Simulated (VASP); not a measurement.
# The (1 0 0) face of Zn2SeS in VASP, part 2 of 2

How does the (1 0 0) face of Zn2SeS behave as a surface? The start is a computed cell from the Materials Project.

VASP 6.6.1; PBE; plane waves and PAW (Zn, S, Se).

So far. Step 2 (Surface relaxation): The run ended after 18 ionic steps, 0.386 eV below its first step, once the forces on the free atoms met EDIFFG = -0.03. Step 3 (Vacuum level and density of states): The vacuum level lies 5.67 eV above the highest filled level at the upper face; the two faces differ by 0.48 eV, the step that the slab's dipole of 0.058 e·Å makes.

## Step 5: Tunnelling image, empty states within 0.5 eV

File INCAR:

```
SYSTEM = Zn7Se3S4
PREC = Normal
ENCUT = 300
EDIFF = 1E-05
NELM = 120
ISMEAR = 0
SIGMA = 0.05
LREAL = Auto
ALGO = Fast
GGA = PE
NBANDS = 96
LWAVE = .FALSE.
LCHARG = .FALSE.
ISTART = 1
LPARD = .TRUE.
NBMOD = -2
EINT = -0.161 0.359
LSEPB = .FALSE.
LSEPK = .FALSE.
```

File POSCAR:

```
Zn7Se3S4
1.0
    3.9092870600      0.0000000000      0.0000000000
    0.0000000000      5.5221151400      0.0000000000
    0.0000000000      0.0000000000     26.7278611800
Zn S Se
7 4 3
Direct
    0.0000000000      0.2369363700      0.2806060700
    0.5000000000      0.7630636300      0.3537373800
    0.0000000000      0.2369363700      0.4268686900
    0.5000000000      0.7733230470      0.5017238875
    0.0000000000      0.2492735771      0.5747720325
    0.5000000000      0.7796318995      0.6519652282
    0.0000000000      0.1857203761      0.7093099050
    0.5000000000      0.0000000000      0.2806060700
    0.5000000000      0.0000000000      0.4268686900
    0.5000000000      0.0075335597      0.5758846134
    0.5000000000      0.9927206295      0.7275894307
    0.0000000000      0.5000000000      0.3537373800
    0.0000000000      0.5058125932      0.5002980335
    0.0000000000      0.5122552102      0.6494549694
```

File KPOINTS:

```
Automatic mesh
0
Gamma
4 3 1
0 0 0
```

Potentials, in the order of the species: Zn, S and Se (PBE family, release 64).

The run starts from files that an earlier step left in the folder.

Command:

```bash
$ mpirun -np 2 vasp_std
```

Run time: 3.2 s. Hardware: 2 MPI ranks of AMD EPYC 7R43, shared host; 5.2 s of CPU time.

Local density of states in the window along a and b. Constant height, 2.5 Å above the top atom.

Ten even steps from '_' (1.20 × 1e-5 e/Å³) to '@' (2.72 × 1e-5 e/Å³), each cell a mean:
```
************######%%%%%%@@@@@@@@@@@@@@@@@@@@@@@@@@%%%%%%######**********
++++++++++++******######%%%%@@@@@@@@@@@@@@@@@@%%%%######******++++++++++
============++++++******####%%%%%%%%%%%%%%%%%%####******++++++==========
------------========++++**********######**********++++========----------
::::::::::::::------========++++++++++++++++++========------::::::::::::
..............::::::::------------------------------::::::::............
__________................::::::::::::::::::::::................________
______________________..............................____________________
________________________________________________________________________
________________________________________________________________________
________________________________________________________________________
..............______________________________________________............
::::::::::................______________________................::::::::
----------::::::::::::..............................::::::::::::--------
==========------------::::::::::::::::::::::::::::::------------========
++++++++++============------------------------------============++++++++
********++++++++++++++==============================++++++++++++++******
####******************++++++++++++++++++++++++++++++******************##
########################**************************######################
############################%%%%%%%%%%%%%%%%%%##########################
################%%%%%%%%%%%%%%@@@@@@@@@@@@@@%%%%%%%%%%%%%%##############
******##########%%%%%%%%@@@@@@@@@@@@@@@@@@@@@@@@@@%%%%%%%%##########****
```
Columns: along a (fractional) from 0 to 0.972; rows upwards: along b (fractional) from 0 to 0.979.

Partial charge density in the cb plane at fractional x = 0.000, with atoms of Zn and Se within 0.2 Å of it. It is the smooth field of the valence electrons, not physical close to the nuclei.

Ten even steps from '0' (-5.14 × 1e-3 Å⁻³) to '9' (6.20 × 1e-3 Å⁻³), each cell a mean:
```
44444444444444454444444444444444444444444444
44444444444444444444444444444444444444444444
44444444444444444444444444444444444444444444
44444444444444444444444444444444444444444444
44444444444444555444555444444444444444444444
44444444444445555444687544444445654444444455
44444444444455565545897544444456754444444566
44444444444556677645786444554456754444444566
44444444444557899754665445665445654445554455
44444444444567997664454455655544544455454444
44444444444568970354444456524544444454344444
44444444444567971354444556523554444554345544
44444444444556775554444556654555444555545544
44444444444455666544444555555555444555555544
44444444444445555544444455555554444444444444
```
Columns run along c (16.0 Å, from fractional 0.05 to 0.65 of the cell), rows up along b (5.5 Å). Atoms in or near the plane, at fractional coordinates: Zn at (0.28, 0.24), Zn at (0.43, 0.24), Zn at (0.57, 0.25), Se at (0.35, 0.50), Se at (0.50, 0.51), Se at (0.65, 0.51).

Shared out to the nearest atoms, the partial charge density (by size) has 62 % on Zn; its largest share on one atom is 27 % (Zn1), and it takes 9 of the 14 atoms to pass 80 %.

Between its 5th and 95th percentile the partial density varies by a factor of 2.1, which sets the contrast of the image.

## Step 6: Derived quantities

This step: slab, PBE; plane waves and PAW (VASP 6.6.1).

Derived from the runs above.

Numbers from this step:

| Property | Result |
| --- | --- |
| ionisation potential at the upper face | 5.667 eV |

## Step 7: Outcome

| Quantity | Value |
| --- | --- |
| ionisation potential of the slab | 5.67 eV |

What this shows: The ionisation potential is 5.67 eV at the upper face and 5.18 eV at the lower, which was held as cut. The slab's composition differs from the bulk's (Zn2SeS). The atom that ends on top (S) moved outwards by 0.22 Å. Semilocal band edges put the ionisation potential too low and the gap too small. The cell in the plane was kept as given and was not relaxed here. The slab has a gap, so the level below the vacuum is counted from the highest filled level.

[Lines on the potential files, build, host, timing and source positions are cut from VASP's logs without a mark.]

[Logs are printed without paths, hosts, clocks, repeated set-up lines and the standing remarks that a program may print on its own settings, such as how far it seeks lower states.]

[Hosts, paths, dates, database ids (printed as entryN), source tags and the programs' standing remarks are cut or masked in the printed files.]

[In band tables of VASP the shares of atoms and orbitals are scaled to a sum of 1 inside the atoms' spheres.]

[Runs that stopped without an error message from VASP are left out.]
